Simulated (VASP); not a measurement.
# LuAs (Fm-3m) in VASP: a series of runs

Aim: see how the results for LuAs move with the level of theory and the settings. Levels: PBEsol, LDA. Tasks: single point.

Program: VASP 6.6.1. These are calculated values, not measurements. Logs are shortened: lines on timing, memory, paths and dates and some standing lists are left out, and cuts for length are marked.

### Step 1. The crystal as given

The structure is cubic, space group Fm-3m (No. 225). Conventional cell: a = 5.676 Å, b = 5.676 Å, c = 5.676 Å, α = 90.00°, β = 90.00°, γ = 90.00°. Around Lu (site symmetry m-3m) lie 6 As at 2.84 Å. As (site symmetry m-3m) is surrounded by 6 Lu at 2.84 Å.

The cell is a database's computed one.

### Step 2. Single point, PBEsol

The input, INCAR:

```
SYSTEM = LuAs
PREC     = Accurate       ! precision mode
ENCUT    = 520            ! plane-wave cutoff, eV
EDIFF    = 1E-7           ! SCF threshold, eV
ISMEAR   = -1             ! smearing method
SIGMA    = 0.08           ! smearing width, eV
LREAL    = .FALSE.        ! projectors in reciprocal space
LASPH    = .TRUE.         ! aspherical terms in the spheres
NELM     = 100            ! most SCF steps
ALGO     = Normal         ! electronic algorithm
ISIF     = 2              ! what is computed and relaxed
LWAVE    = .FALSE.        ! write WAVECAR
LCHARG   = .FALSE.        ! write CHGCAR
GGA      = PS             ! functional
NBANDS   = 22             ! bands
```

The input, KPOINTS:

```
regular mesh
0
G
  10 10 10
  0 0 0
```

The input, POSCAR:

```
LuAs
1.0
    0.0000000000      2.8381907470      2.8381907470
    2.8381907470      0.0000000000      2.8381907470
    2.8381907470      2.8381907470      0.0000000000
Lu As
1 1
Direct
    0.5000000000      0.5000000000      0.5000000000
    0.0000000000      0.0000000000      0.0000000000
```

Potentials or basis: VASP PAW PBE potentials, release 64 (Lu, As).

On the command line:

```console
$ cat potpaw_PBE.64/Lu/POTCAR potpaw_PBE.64/As/POTCAR > POTCAR
$ mpirun -np 1 vasp_std > vasp.out
```

OUTCAR:

```text
SYSTEM = LuAs
   PREC = Accurate
   ENCUT = 520
   EDIFF = 1E-7
   ISMEAR = -1
   LREAL = .FALSE.
   LASPH = .TRUE.
   NELM = 100
   ISIF = 2
   GGA = PS

 ion  position               nearest neighbor table
   1  0.500  0.500  0.500-   2 2.84   2 2.84   2 2.84   2 2.84   2 2.84   2 2.84
   2  0.000  0.000  0.000-   1 2.84   1 2.84   1 2.84   1 2.84   1 2.84   1 2.84

  LATTYP: Found a face centered cubic cell.
 ALAT       =     5.6763814940

  Lattice vectors:

 A1 = (   0.0000000000,   2.8381907470,   2.8381907470)
 A2 = (   2.8381907470,   0.0000000000,   2.8381907470)
 A3 = (   2.8381907470,   2.8381907470,   0.0000000000)

Analysis of symmetry for initial positions (statically):
=====================================================================
 Subroutine PRICEL returns:
 Original cell was already a primitive cell.

 Routine SETGRP: Setting up the symmetry group for a
 face centered cubic supercell.

 Subroutine GETGRP returns: Found 48 space group operations
 (whereof 48 operations were pure point group operations)
 out of a pool of 48 trial point group operations.

The static configuration has the point symmetry O_h .

Analysis of symmetry for dynamics (positions and initial velocities):
=====================================================================
 Subroutine PRICEL returns:
 Original cell was already a primitive cell.

 Routine SETGRP: Setting up the symmetry group for a
 face centered cubic supercell.

 Subroutine GETGRP returns: Found 48 space group operations
 (whereof 48 operations were pure point group operations)
 out of a pool of 48 trial point group operations.

The dynamic configuration has the point symmetry O_h .

 Subroutine INISYM returns: Found 48 space group operations
 (whereof 48 operations are pure point group operations),
 and found     1 'primitive' translations

----------------------------------------------------------------------------------------

                                     Primitive cell

  volume of cell :      45.7251

  direct lattice vectors                    reciprocal lattice vectors
     0.000000000  2.838190747  2.838190747    -0.176168568  0.176168568  0.176168568
     2.838190747  0.000000000  2.838190747     0.176168568 -0.176168568  0.176168568
     2.838190747  2.838190747  0.000000000     0.176168568  0.176168568 -0.176168568

  length of vectors
     4.013807847  4.013807847  4.013807847     0.305132911  0.305132911  0.305132911

  position of ions in fractional coordinates (direct lattice)
[... 78 lines left out ...]
   NELM   =    100;   NELMIN=  2; NELMDL= -5     # of ELM steps
   EDIFF  = 0.1E-06   stopping-criterion for ELM
   LREAL  =      F    real-space projection
   EDIFFG = 0.1E-05   stopping-criterion for IOM
   NSW    =      0    number of steps for IOM
   IBRION =     -1    ionic relax: 0-MD 1-quasi-New 2-CG
   NFREE  =      0    steps in history (QN), initial steepest desc. (CG)
   ISIF   =      2    stress and relaxation
   ISYM   =      2    0-nonsym 1-usesym 2-fastsym
   POTIM  = 0.5000    time-step for ionic-motion
   TEBEG  =    0.0;   TEEND  =   0.0 temperature during run
   PSTRESS=    0.0 pullay stress
   NELECT =      30.0000    total number of electrons
   NUPDOWN=      -1.0000    fix difference up-down
   EMIN   =  10.00;   EMAX   =-10.00  energy-range for DOS
   EFERMI =   0.00;   METHOD = LEGACY
   ISMEAR =    -1;   SIGMA  =   0.08  broadening in eV -4-tet -1-fermi 0-gaus
   EFERMI_NEDOS =   21; number of points for ismear=-14 and -15
   IALGO  =     38    algorithm
   IMIX   =      4    mixing-type and parameters
     AMIX     =   0.40;   BMIX     =  1.00
     AMIX_MAG =   1.60;   BMIX_MAG =  1.00
  volume/ion in A,a.u.               =      22.86       154.28
  Fermi-wavevector in a.u.,A,eV,Ry     =   1.422537  2.688206 27.532919  2.023612
  Thomas-Fermi vector in A             =   2.543231
   LORBIT       =      0    0 simple, 1 ext, 2 COOP (PROOUT), +10 PAW based schemes
   GGA     = PS    functional components
   LHFCALC =     F    Hartree Fock is set to
   AEXX    =    0.0000 exact exchange contribution
   IVDW    =     0    specifies the selected vdW correction
   LEPSILON=     F    determine dielectric tensor
   LRPA    =     F    only Hartree local field effects (RPA)
 non-spin polarized calculation
  energy-cutoff  :      520.00
  volume of cell :       45.73
 maximum number of plane-waves:      1251
 NGX is ok and might be reduce to    30
   NGX = 15   NGY = 15   NGZ = 15

 number of electron      30.0000006 magnetization

 Free energy of the ion-electron system (eV)
  ---------------------------------------------------
  ext. energy  EPLUGINS =         0.00000000
  ---------------------------------------------------
  free energy    TOTEN  =       -12.97388050 eV

  energy without entropy =      -12.96771209  energy(sigma->0) =      -12.97079630

 E-fermi :   3.5997     XC(G=0): -10.9120

 val. band max:        3.5887323211   @ k =   0.1000   0.0000   0.0000
 cond. band min:       3.6492192835   @ k =   0.1000   0.1000   0.0000
 fundamental gap:      0.0604869623
 Fermi energy:         3.5996983639

 k-point     1 :       0.0000    0.0000    0.0000
  band No.  band energies     occupation
      1     -52.4787      2.00000
      2     -23.1127      2.00000
      3     -23.1127      2.00000
      4     -23.1127      2.00000
      5      -7.9988      2.00000
      6      -1.2504      2.00000
[... 589 lines left out ...]
     21       9.7882      0.00000
     22      13.6231      0.00000

 [... further k-points ...]

------------------------ aborting loop because EDIFF is reached ----------------------------------------

  FORCE on cell =-STRESS in cart. coord.  units (eV):
  Direction    XX          YY          ZZ          XY          YZ          ZX
  --------------------------------------------------------------------------------------
  -------------------------------------------------------------------------------------
  Total       -0.7047646     -0.7047646     -0.7047646      0.0000000      0.0000000     -0.0000000
  in kB      -24.6944815    -24.6944815    -24.6944815      0.0000000      0.0000000     -0.0000000
  external PRESSURE =     -24.6944815 kB  Pullay stress =       0.0000000 kB

 VOLUME and BASIS-vectors are now :
 -----------------------------------------------------------------------------
  energy-cutoff  :      520.00
  volume of cell :       45.73
      direct lattice vectors                 reciprocal lattice vectors
     0.000000000  2.838190747  2.838190747    -0.176168568  0.176168568  0.176168568
     2.838190747  0.000000000  2.838190747     0.176168568 -0.176168568  0.176168568
     2.838190747  2.838190747  0.000000000     0.176168568  0.176168568 -0.176168568

 POSITION                                       TOTAL-FORCE (eV/Angst)
 -----------------------------------------------------------------------------------
      2.83819      2.83819      2.83819         0.000000     -0.000000     -0.000000
      0.00000      0.00000      0.00000        -0.000000      0.000000      0.000000
 -----------------------------------------------------------------------------------
    total drift:                                0.000000     -0.000000      0.000000

  FREE ENERGIE OF THE ION-ELECTRON SYSTEM (eV)
  ---------------------------------------------------
  free  energy   TOTEN  =       -12.9738805030 eV

  energy  without entropy=      -12.9677120910  energy(sigma->0) =      -12.97079630
```

OSZICAR:

```text
N       E                     dE             d eps       ncg     rms          rms(c)
DAV:   1     0.131115171163E+03    0.13112E+03   -0.12238E+04  2778   0.427E+03
DAV:   2    -0.422702988624E+00   -0.13154E+03   -0.12528E+03  2322   0.477E+02
DAV:   3    -0.127873584065E+02   -0.12365E+02   -0.12190E+02  2916   0.833E+01
DAV:   4    -0.133897833657E+02   -0.60242E+00   -0.59713E+00  2976   0.144E+01
DAV:   5    -0.134024278032E+02   -0.12644E-01   -0.12637E-01  2706   0.207E+00    0.604E+00
DAV:   6    -0.130148248208E+02    0.38760E+00   -0.76220E-01  3394   0.288E+01    0.303E+00
DAV:   7    -0.129779013315E+02    0.36923E-01   -0.23094E-01  2930   0.337E+00    0.103E+00
DAV:   8    -0.129737863368E+02    0.41150E-02   -0.27278E-02  3220   0.214E+00    0.158E-01
DAV:   9    -0.129737908154E+02   -0.44787E-05   -0.14302E-03  3288   0.582E-01    0.830E-02
DAV:  10    -0.129738851065E+02   -0.94291E-04   -0.26987E-04  2832   0.133E-01    0.251E-02
DAV:  11    -0.129738807952E+02    0.43113E-05   -0.33072E-05  3160   0.508E-02    0.622E-03
DAV:  12    -0.129738808153E+02   -0.20075E-07   -0.29793E-06  2524   0.122E-02    0.275E-03
DAV:  13    -0.129738805908E+02    0.22456E-06   -0.39903E-07  2774   0.546E-03    0.103E-03
DAV:  14    -0.129738805030E+02    0.87774E-07   -0.50856E-08  1496   0.428E-03
   1 F= -.12973881E+02 E0= -.12970796E+02  d E =-.616841E-02
```

stdout:

```text
POSCAR found type information on POSCAR LuAs
 POSCAR found :  2 types and       2 ions
 scaLAPACK will be used
 -----------------------------------------------------------------------------
|                                                                             |
|                                                                             |
|     You enforced a specific xc type in the INCAR file but a different       |
|     I HOPE YOU KNOW WHAT YOU ARE DOING!                                     |
|                                                                             |
 -----------------------------------------------------------------------------

 LDA part: xc-table for (Slater+PW92), standard interpolation
 POSCAR, INCAR and KPOINTS ok, starting setup
 FFT: planning ... GRIDC
 FFT: planning ... GRID_SOFT
 FFT: planning ... GRID
 WAVECAR not read
 entering main loop
```

It took 25 s on 1 thread of Intel Xeon 6975P-C (Granite Rapids), shared host; peak memory 0.21 GiB.

Results:

- Free energy: -12.9739 eV
- Pressure: -2.5 GPa
- Band gap on the k mesh: none (metal or under the smearing width)

Caveat: the PAW data sets were made with another functional, which shifts forces and pressure a little.

### Step 3. Single point, LDA (functional lda, volume scaled by 0.96)

The input, INCAR:

```
SYSTEM = LuAs
PREC = Accurate
ENCUT = 520
EDIFF = 1E-6
ISMEAR = -1
SIGMA = 0.08
LREAL = .False.
LASPH = .True.
NELM = 100
ALGO = Normal
ISIF = 2
LWAVE = .False.
LCHARG = .True.
GGA = CA
LELF = .True.
LVHAR = .True.
NBANDS = 22
```

The input, KPOINTS:

```
regular mesh
0
Gamma
  10 10 10
  0 0 0
```

The input, POSCAR:

```
LuAs
1.0
    0.0000000000      2.7998321158      2.7998321158
    2.7998321158      0.0000000000      2.7998321158
    2.7998321158      2.7998321158      0.0000000000
Lu As
1 1
Direct
    0.5000000000      0.5000000000      0.5000000000
    0.0000000000      0.0000000000      0.0000000000
```

Potentials or basis: VASP PAW PBE potentials, release 64 (Lu, As).

On the command line:

```console
$ cat potpaw_PBE.64/Lu/POTCAR potpaw_PBE.64/As/POTCAR > POTCAR
$ mpirun -np 1 vasp_std > vasp.out
```

Run time: 20 s. Hardware: 1 thread of Intel Xeon 6975P-C (Granite Rapids), shared host; peak memory 0.19 GiB.

It converged, with:

| Item | Value |
| --- | --- |
| Free energy | -13.5843 eV |
| Pressure | -1.7 GPa |
| Band gap on the k mesh | none (metal or under the smearing width) |

Levels at points of the mesh, in eV from the Fermi level:
```
           k point  band 13  band 14  band 15  band 16  band 17  band 18
(0.00, 0.00, 0.00)     0.74     0.74     0.74     1.41     1.41     1.41
(0.50, 0.00, 0.00)    -4.72    -2.21    -2.21     3.90     4.17     4.17
(0.50, 0.50, 0.00)    -3.28    -0.79    -0.79    -0.69     3.04     3.61
```

Caveat: the PAW data sets were made with another functional, which shifts forces and pressure a little.
